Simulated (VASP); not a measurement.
# TaCo (Pm-3m) in VASP: further runs

The runs below take TaCo through single point, with PBEsol.

Program: VASP 6.6.1. These are calculated values, not measurements. Logs are shortened: lines on timing, memory, paths and dates and some standing lists are left out, and cuts for length are marked.

## Step 1: The structure

The structure is cubic, space group Pm-3m (No. 221). Conventional cell: a = 3.006 Å, b = 3.006 Å, c = 3.006 Å, α = 90.00°, β = 90.00°, γ = 90.00°. Ta (site symmetry m-3m) has 8 Co at 2.60 Å as nearest neighbours. Around Co (site symmetry m-3m) lie 8 Ta at 2.60 Å.

The cell comes from a database or a generator and needn't be the stable form of this composition.

## Step 2: Single point, PBEsol, collinear spin, typed start

Contents of INCAR:

```
SYSTEM = TaCo
PREC = Accurate
ENCUT = 520
EDIFF = 1E-7
ISMEAR = -1
SIGMA = 0.1
LREAL = .FALSE.
LASPH = .TRUE.
NELM = 150
ALGO = Normal
ISIF = 2
LWAVE = .FALSE.
LCHARG = .FALSE.
ISPIN = 2
MAGMOM = 0 1.8
LORBIT = 11
LMAXMIX = 4
GGA = PS
NBANDS = 21
```

Contents of KPOINTS:

```
regular mesh
0
G
  9 9 9
  0 0 0
```

Contents of POSCAR:

```
TaCo
1.0
    3.0057610364      0.0000000000      0.0000000000
    0.0000000000      3.0057610364      0.0000000000
    0.0000000000      0.0000000000      3.0057610364
Ta Co
1 1
Direct
    0.0000000000      0.0000000000      0.0000000000
    0.5000000000      0.5000000000      0.5000000000
```

Potentials or basis: VASP PAW PBE potentials, release 64 (Ta_pv, Co).

Run with:

```console
cat potpaw_PBE.64/Ta_pv/POTCAR potpaw_PBE.64/Co/POTCAR > POTCAR
mpirun -np 1 vasp_std > vasp.out
```

OUTCAR:

```text
SYSTEM = TaCo
   PREC = Accurate
   ENCUT = 520
   EDIFF = 1E-7
   ISMEAR = -1
   LREAL = .FALSE.
   LASPH = .TRUE.
   NELM = 150
   ISIF = 2
   ISPIN = 2
   LORBIT = 11
   GGA = PS

 ion  position               nearest neighbor table
   1  0.000  0.000  0.000-   2 2.60   2 2.60   2 2.60   2 2.60   2 2.60   2 2.60   2 2.60   2 2.60

   2  0.500  0.500  0.500-   1 2.60   1 2.60   1 2.60   1 2.60   1 2.60   1 2.60   1 2.60   1 2.60

  LATTYP: Found a simple cubic cell.
 ALAT       =     3.0057610364

  Lattice vectors:

 A1 = (   3.0057610364,   0.0000000000,   0.0000000000)
 A2 = (   0.0000000000,   3.0057610364,   0.0000000000)
 A3 = (   0.0000000000,   0.0000000000,   3.0057610364)

Analysis of symmetry for initial positions (statically):
=====================================================================
 Subroutine PRICEL returns:
 Original cell was already a primitive cell.

 Routine SETGRP: Setting up the symmetry group for a
 simple cubic supercell.

 Subroutine GETGRP returns: Found 48 space group operations
 (whereof 48 operations were pure point group operations)
 out of a pool of 48 trial point group operations.

The static configuration has the point symmetry O_h .

Analysis of symmetry for dynamics (positions and initial velocities):
=====================================================================
 Subroutine PRICEL returns:
 Original cell was already a primitive cell.

 Routine SETGRP: Setting up the symmetry group for a
 simple cubic supercell.

 Subroutine GETGRP returns: Found 48 space group operations
 (whereof 48 operations were pure point group operations)
 out of a pool of 48 trial point group operations.

The dynamic configuration has the point symmetry O_h .

Analysis of structural, dynamic, and magnetic symmetry:
=====================================================================
 Subroutine PRICEL returns:
 Original cell was already a primitive cell.

 Routine SETGRP: Setting up the symmetry group for a
 simple cubic supercell.

 Subroutine GETGRP returns: Found 48 space group operations
 (whereof 48 operations were pure point group operations)
 out of a pool of 48 trial point group operations.

The overall configuration has the point symmetry O_h .

 Subroutine INISYM returns: Found 48 space group operations
 (whereof 48 operations are pure point group operations),
 and found     1 'primitive' translations

----------------------------------------------------------------------------------------

                                     Primitive cell

  volume of cell :      27.1558

  direct lattice vectors                    reciprocal lattice vectors
     3.005761036  0.000000000  0.000000000     0.332694445  0.000000000  0.000000000
     0.000000000  3.005761036  0.000000000     0.000000000  0.332694445  0.000000000
     0.000000000  0.000000000  3.005761036     0.000000000  0.000000000  0.332694445

  length of vectors
     3.005761036  3.005761036  3.005761036     0.332694445  0.332694445  0.332694445

  position of ions in fractional coordinates (direct lattice)
     0.000000000  0.000000000  0.000000000
     0.500000000  0.500000000  0.500000000

  ion indices of the primitive-cell ions
   primitive index   ion index
                 1           1
                 2           2

----------------------------------------------------------------------------------------

 KPOINTS: regular mesh

Automatic generation of k-mesh.
 Grid dimensions read from file:
 generate k-points for:    9    9    9

 Generating k-lattice:

  Cartesian coordinates                     Fractional coordinates (reciprocal lattice)
     0.036966049  0.000000000  0.000000000     0.111111111  0.000000000  0.000000000
     0.000000000  0.036966049  0.000000000     0.000000000  0.111111111  0.000000000
     0.000000000  0.000000000  0.036966049     0.000000000  0.000000000  0.111111111

  Length of vectors
     0.036966049  0.036966049  0.036966049

  Shift w.r.t. Gamma in fractional coordinates (k-lattice)
     0.000000000  0.000000000  0.000000000

 Subroutine IBZKPT returns following result:
 ===========================================

 Found     35 irreducible k-points:

 Following reciprocal coordinates:
            Coordinates               Weight
  0.000000  0.000000  0.000000      1.000000
  0.111111  0.000000  0.000000      6.000000
  0.222222  0.000000  0.000000      6.000000
  0.333333  0.000000  0.000000      6.000000
  0.444444  0.000000  0.000000      6.000000
  0.111111  0.111111  0.000000     12.000000
[... 16 lines left out ...]
  0.333333  0.333333  0.111111     24.000000
  0.444444  0.333333  0.111111     48.000000
 [... further k-points ...]
   k-points           NKPTS =     35   k-points in BZ     NKDIM =     35   number of bands    NBANDS=     21
   number of dos      NEDOS =    301   number of ions     NIONS =      2
   total plane-waves  NPLWV =  13824
   dimension x,y,z NGX =    24 NGY =   24 NGZ =   24
   dimension x,y,z NGXF=    48 NGYF=   48 NGZF=   48
   ions per type =               1   1
   NGX,Y,Z   is equivalent  to a cutoff of  13.27, 13.27, 13.27 a.u.
   NGXF,Y,Z  is equivalent  to a cutoff of  26.55, 26.55, 26.55 a.u.
 SYSTEM =  TaCo
   PREC   = accura    normal or accurate (medium, high low for compatibility)
   ISTART =      0    job   : 0-new  1-cont  2-samecut
   ICHARG =      2    charge: 1-file 2-atom 10-const
   ISPIN  =      2    spin polarized calculation?
   LNONCOLLINEAR =      F non collinear calculations
   LSORBIT =      F    spin-orbit coupling
   LASPH  =      T    aspherical Exc in radial PAW
   ENCUT  =  520.0 eV  38.22 Ry    6.18 a.u.   5.59  5.59  5.59*2*pi/ulx,y,z
   NELM   =    150;   NELMIN=  2; NELMDL= -5     # of ELM steps
   EDIFF  = 0.1E-06   stopping-criterion for ELM
   LREAL  =      F    real-space projection
   EDIFFG = 0.1E-05   stopping-criterion for IOM
   NSW    =      0    number of steps for IOM
   IBRION =     -1    ionic relax: 0-MD 1-quasi-New 2-CG
   NFREE  =      0    steps in history (QN), initial steepest desc. (CG)
   ISIF   =      2    stress and relaxation
   ISYM   =      2    0-nonsym 1-usesym 2-fastsym
   POTIM  = 0.5000    time-step for ionic-motion
   TEBEG  =    0.0;   TEEND  =   0.0 temperature during run
   PSTRESS=    0.0 pullay stress
   NELECT =      20.0000    total number of electrons
   NUPDOWN=      -1.0000    fix difference up-down
   EMIN   =  10.00;   EMAX   =-10.00  energy-range for DOS
   EFERMI =   0.00;   METHOD = LEGACY
   ISMEAR =    -1;   SIGMA  =   0.10  broadening in eV -4-tet -1-fermi 0-gaus
   EFERMI_NEDOS =   21; number of points for ismear=-14 and -15
   IALGO  =     38    algorithm
   IMIX   =      4    mixing-type and parameters
     AMIX     =   0.40;   BMIX     =  1.00
     AMIX_MAG =   1.60;   BMIX_MAG =  1.00
  volume/ion in A,a.u.               =      13.58        91.63
  Fermi-wavevector in a.u.,A,eV,Ry     =   1.478417  2.793804 29.738496  2.185718
  Thomas-Fermi vector in A             =   2.592701
   LORBIT       =     11    0 simple, 1 ext, 2 COOP (PROOUT), +10 PAW based schemes
   GGA     = PS    functional components
   LHFCALC =     F    Hartree Fock is set to
   AEXX    =    0.0000 exact exchange contribution
   IVDW    =     0    specifies the selected vdW correction
   LEPSILON=     F    determine dielectric tensor
   LRPA    =     F    only Hartree local field effects (RPA)
 spin polarized calculation
  energy-cutoff  :      520.00
  volume of cell :       27.16
 maximum number of plane-waves:       748
 NGX is ok and might be reduce to    24
   NGX = 11   NGY = 11   NGZ = 11

 number of electron      19.9999987 magnetization       0.8633858

 Free energy of the ion-electron system (eV)
  ---------------------------------------------------
  ext. energy  EPLUGINS =         0.00000000
  ---------------------------------------------------
  free energy    TOTEN  =       -20.51499897 eV

  energy without entropy =      -20.41632414  energy(sigma->0) =      -20.46566156

 E-fermi :   8.4149     XC(G=0): -13.3935

 val. band max:        8.3997983436   @ k =   0.4444   0.4444   0.2222
 cond. band min:       8.4270179054   @ k =   0.4444   0.1111   0.0000
 fundamental gap:      0.0272195618
 Fermi energy:         8.4149487693

 spin component 1

 k-point     1 :       0.0000    0.0000    0.0000
  band No.  band energies     occupation
      1     -25.8880      1.00000
      2     -25.8880      1.00000
      3     -25.8880      1.00000
      4      -0.8904      1.00000
      5       3.2765      1.00000
      6       3.2765      1.00000
[... 13 lines left out ...]
     20      26.6666      0.00000
     21      26.6666      0.00000

 k-point     2 :       0.1111    0.0000    0.0000
  band No.  band energies     occupation
      1     -25.9551      1.00000
      2     -25.8832      1.00000
      3     -25.8832      1.00000
      4      -0.5977      1.00000
      5       3.4113      1.00000
      6       3.4583      1.00000
[... 520 lines left out ...]
 k-point    24 :       0.4444    0.3333    0.1111
  band No.  band energies     occupation
      1     -26.3553      1.00000
      2     -26.2288      1.00000
      3     -25.8712      1.00000
      4       3.0806      1.00000
      5       3.6901      1.00000
      6       5.2768      1.00000
[... 13 lines left out ...]
     20      24.2985      0.00000
     21      25.2694      0.00000

 [... further k-points ...]

 spin component 2

 k-point     1 :       0.0000    0.0000    0.0000
  band No.  band energies     occupation
      1     -25.8217      1.00000
      2     -25.8217      1.00000
      3     -25.8217      1.00000
      4      -0.7907      1.00000
      5       3.6780      1.00000
      6       3.6780      1.00000
[... 13 lines left out ...]
     20      26.8908      0.00000
     21      26.8908      0.00000

 k-point     2 :       0.1111    0.0000    0.0000
  band No.  band energies     occupation
      1     -25.8885      1.00000
      2     -25.8169      1.00000
      3     -25.8169      1.00000
      4      -0.4980      1.00000
      5       3.8209      1.00000
      6       3.8672      1.00000
[... 520 lines left out ...]
 k-point    24 :       0.4444    0.3333    0.1111
  band No.  band energies     occupation
      1     -26.2871      1.00000
      2     -26.1610      1.00000
      3     -25.8048      1.00000
      4       3.2949      1.00000
      5       3.9343      1.00000
      6       5.6491      1.00000
[... 13 lines left out ...]
     20      24.4265      0.00000
     21      25.3870      0.00000

 [... further k-points ...]
[... 5 lines left out ...]
  --------------------------------------------------------------------------------------
  -------------------------------------------------------------------------------------
  Total        0.9149418      0.9149418      0.9149418      0.0000000      0.0000000     -0.0000000
  in kB       53.9809738     53.9809738     53.9809738      0.0000000      0.0000000     -0.0000000
  external PRESSURE =      53.9809738 kB  Pullay stress =       0.0000000 kB

 VOLUME and BASIS-vectors are now :
 -----------------------------------------------------------------------------
  energy-cutoff  :      520.00
  volume of cell :       27.16
      direct lattice vectors                 reciprocal lattice vectors
     3.005761036  0.000000000  0.000000000     0.332694445  0.000000000  0.000000000
     0.000000000  3.005761036  0.000000000     0.000000000  0.332694445  0.000000000
     0.000000000  0.000000000  3.005761036     0.000000000  0.000000000  0.332694445

 POSITION                                       TOTAL-FORCE (eV/Angst)
 -----------------------------------------------------------------------------------
      0.00000      0.00000      0.00000         0.000000      0.000000      0.000000
      1.50288      1.50288      1.50288         0.000000      0.000000      0.000000
 -----------------------------------------------------------------------------------
    total drift:                                0.000000      0.000000     -0.000000

  FREE ENERGIE OF THE ION-ELECTRON SYSTEM (eV)
  ---------------------------------------------------
  free  energy   TOTEN  =       -20.5149989740 eV

  energy  without entropy=      -20.4163241386  energy(sigma->0) =      -20.46566156

 total charge

# of ion       s       p       d       tot
------------------------------------------
    1        0.388   6.219   2.337   8.944
    2        0.551   0.540   7.395   8.486
--------------------------------------------------
tot          0.939   6.758   9.733  17.430

 magnetization (x)

# of ion       s       p       d       tot
------------------------------------------
    1        0.001  -0.002   0.107   0.106
    2        0.020   0.016   0.694   0.730
--------------------------------------------------
tot          0.022   0.014   0.802   0.837
```

Wall time 20 s (1 thread of Intel Xeon 6975P-C (Granite Rapids), shared host); peak memory 0.16 GiB.

Results:

```yaml
Free_energy: -20.5150 eV
Pressure: 5.4 GPa
Band_gap_on_the_k_mesh: none (metal or under the smearing width)
Net_moment: 0.86 μB per cell
Site_moments: Ta +0.11; Co +0.73 μB
Valence_electrons_inside_the_program's_atomic_spheres: Ta 8.94; Co 8.49
```

Caveat: the PAW data sets were made with another functional, which shifts forces and pressure a little. The run has no spin-orbit coupling, so splittings on Ta are missing.

## Step 3: Single point, PBEsol, collinear spin, typed start

This run uses another cell than the first one, of 13.87 Å³/atom, 1.021 times its volume.

Contents of INCAR:

```
SYSTEM = TaCo
  ALGO = Normal
  EDIFF = 1E-7
  ENCUT = 520
  GGA = PS
  ISIF = 2
  ISMEAR = -1
  ISPIN = 2
  LASPH = .TRUE.
  LCHARG = .FALSE.
  LMAXMIX = 4
  LORBIT = 11
  LREAL = .FALSE.
  LWAVE = .FALSE.
  MAGMOM = 0 1.8
  NBANDS = 21
  NELM = 150
  PREC = Accurate
  SIGMA = 0.1
```

Contents of KPOINTS:

```
k-points
0
G
  9 9 9
  0 0 0
```

Contents of POSCAR:

```
TaCo
1.0
    3.0269290651      0.0000000000      0.0000000000
    0.0000000000      3.0269290651      0.0000000000
    0.0000000000      0.0000000000      3.0269290651
Ta Co
1 1
Direct
    0.0000000000      0.0000000000      0.0000000000
    0.5000000000      0.5000000000      0.5000000000
```

Potentials or basis: VASP PAW PBE potentials, release 64 (Ta_pv, Co).

Run with:

```console
cat potpaw_PBE.64/Ta_pv/POTCAR potpaw_PBE.64/Co/POTCAR > POTCAR
mpirun -np 1 vasp_std > vasp.out
```

OUTCAR:

```text
SYSTEM = TaCo
   EDIFF = 1E-7
   ENCUT = 520
   GGA = PS
   ISIF = 2
   ISMEAR = -1
   ISPIN = 2
   LASPH = .TRUE.
   LORBIT = 11
   LREAL = .FALSE.
   NELM = 150
   PREC = Accurate

 ion  position               nearest neighbor table
   1  0.000  0.000  0.000-   2 2.62   2 2.62   2 2.62   2 2.62   2 2.62   2 2.62   2 2.62   2 2.62

   2  0.500  0.500  0.500-   1 2.62   1 2.62   1 2.62   1 2.62   1 2.62   1 2.62   1 2.62   1 2.62

  LATTYP: Found a simple cubic cell.
 ALAT       =     3.0269290651

  Lattice vectors:

 A1 = (   3.0269290651,   0.0000000000,   0.0000000000)
 A2 = (   0.0000000000,   3.0269290651,   0.0000000000)
 A3 = (   0.0000000000,   0.0000000000,   3.0269290651)

Analysis of symmetry for initial positions (statically):
=====================================================================
[... 1368 lines left out ...]
      direct lattice vectors                 reciprocal lattice vectors
     3.026929065  0.000000000  0.000000000     0.330367834  0.000000000  0.000000000
     0.000000000  3.026929065  0.000000000     0.000000000  0.330367834  0.000000000
     0.000000000  0.000000000  3.026929065     0.000000000  0.000000000  0.330367834

 POSITION                                       TOTAL-FORCE (eV/Angst)
 -----------------------------------------------------------------------------------
      0.00000      0.00000      0.00000         0.000000      0.000000      0.000000
      1.51346      1.51346      1.51346         0.000000      0.000000      0.000000
 -----------------------------------------------------------------------------------
    total drift:                                0.000000      0.000000     -0.000000

  FREE ENERGIE OF THE ION-ELECTRON SYSTEM (eV)
  ---------------------------------------------------
  free  energy   TOTEN  =       -20.5265294753 eV

  energy  without entropy=      -20.4332230747  energy(sigma->0) =      -20.47987627

 total charge

# of ion       s       p       d       tot
------------------------------------------
    1        0.381   6.212   2.313   8.906
    2        0.541   0.529   7.363   8.432
--------------------------------------------------
tot          0.922   6.741   9.676  17.339

 magnetization (x)

# of ion       s       p       d       tot
------------------------------------------
    1        0.001  -0.002   0.140   0.139
    2        0.025   0.019   0.907   0.952
--------------------------------------------------
tot          0.027   0.017   1.047   1.091
```

OSZICAR:

```text
N       E                     dE             d eps       ncg     rms          rms(c)
DAV:   1     0.129581060689E+03    0.12958E+03   -0.96449E+03  2996   0.108E+03
DAV:   2    -0.172742694932E+02   -0.14686E+03   -0.13888E+03  3073   0.278E+02
DAV:   3    -0.225813780294E+02   -0.53071E+01   -0.51573E+01  3454   0.564E+01
DAV:   4    -0.226401519197E+02   -0.58774E-01   -0.58715E-01  3296   0.553E+00
[... 11 lines left out ...]
DAV:  16    -0.205265286012E+02    0.16641E-04   -0.12829E-04  4291   0.931E-02    0.108E-02
DAV:  17    -0.205265295251E+02   -0.92391E-06   -0.11585E-05  4151   0.402E-02    0.367E-03
DAV:  18    -0.205265292558E+02    0.26937E-06   -0.14254E-06  3650   0.152E-02    0.305E-03
DAV:  19    -0.205265294680E+02   -0.21223E-06   -0.12806E-06  3094   0.144E-02    0.621E-04
DAV:  20    -0.205265294753E+02   -0.73130E-08   -0.59202E-08  1745   0.187E-03
   1 F= -.20526529E+02 E0= -.20479876E+02  d E =-.933064E-01  mag=     1.1271
```

stdout:

```text
POSCAR found type information on POSCAR TaCo
 POSCAR found :  2 types and       2 ions
 scaLAPACK will be used
 -----------------------------------------------------------------------------
|                                                                             |
|                                                                             |
|     You enforced a specific xc type in the INCAR file but a different       |
|     I HOPE YOU KNOW WHAT YOU ARE DOING!                                     |
|                                                                             |
 -----------------------------------------------------------------------------

 LDA part: xc-table for (Slater+PW92), standard interpolation
 POSCAR, INCAR and KPOINTS ok, starting setup
 FFT: planning ... GRIDC
 FFT: planning ... GRID_SOFT
 FFT: planning ... GRID
 WAVECAR not read
 entering main loop
```

Wall time 18 s (1 thread of Intel Xeon 6975P-C (Granite Rapids), shared host); peak memory 0.16 GiB.

What came out:

```yaml
Free_energy: -20.5265 eV
Pressure: 0.9 GPa
Band_gap_on_the_k_mesh: none (metal or under the smearing width)
Net_moment: 1.13 μB per cell
Site_moments: Ta +0.14; Co +0.95 μB
Valence_electrons_inside_the_program's_atomic_spheres: Ta 8.91; Co 8.43
```

Levels at points of the mesh, in eV from the Fermi level:
Spin up:
```
           k point  band 8  band 9  band 10  band 11  band 12  band 13  band 14  band 15
(0.00, 0.00, 0.00)   -2.20   -2.20     0.09     0.09     4.26     4.26     4.26     8.33
```
Spin down:
```tsv
k point	band 5	band 6	band 7	band 8	band 9	band 10	band 11	band 12	band 13	band 14
(0.00, 0.00, 0.00)	-4.55	-4.55	-1.59	-1.59	-1.59	0.95	0.95	4.45	4.45	4.45
```

Caveat: the PAW data sets were made with another functional, which shifts forces and pressure a little.
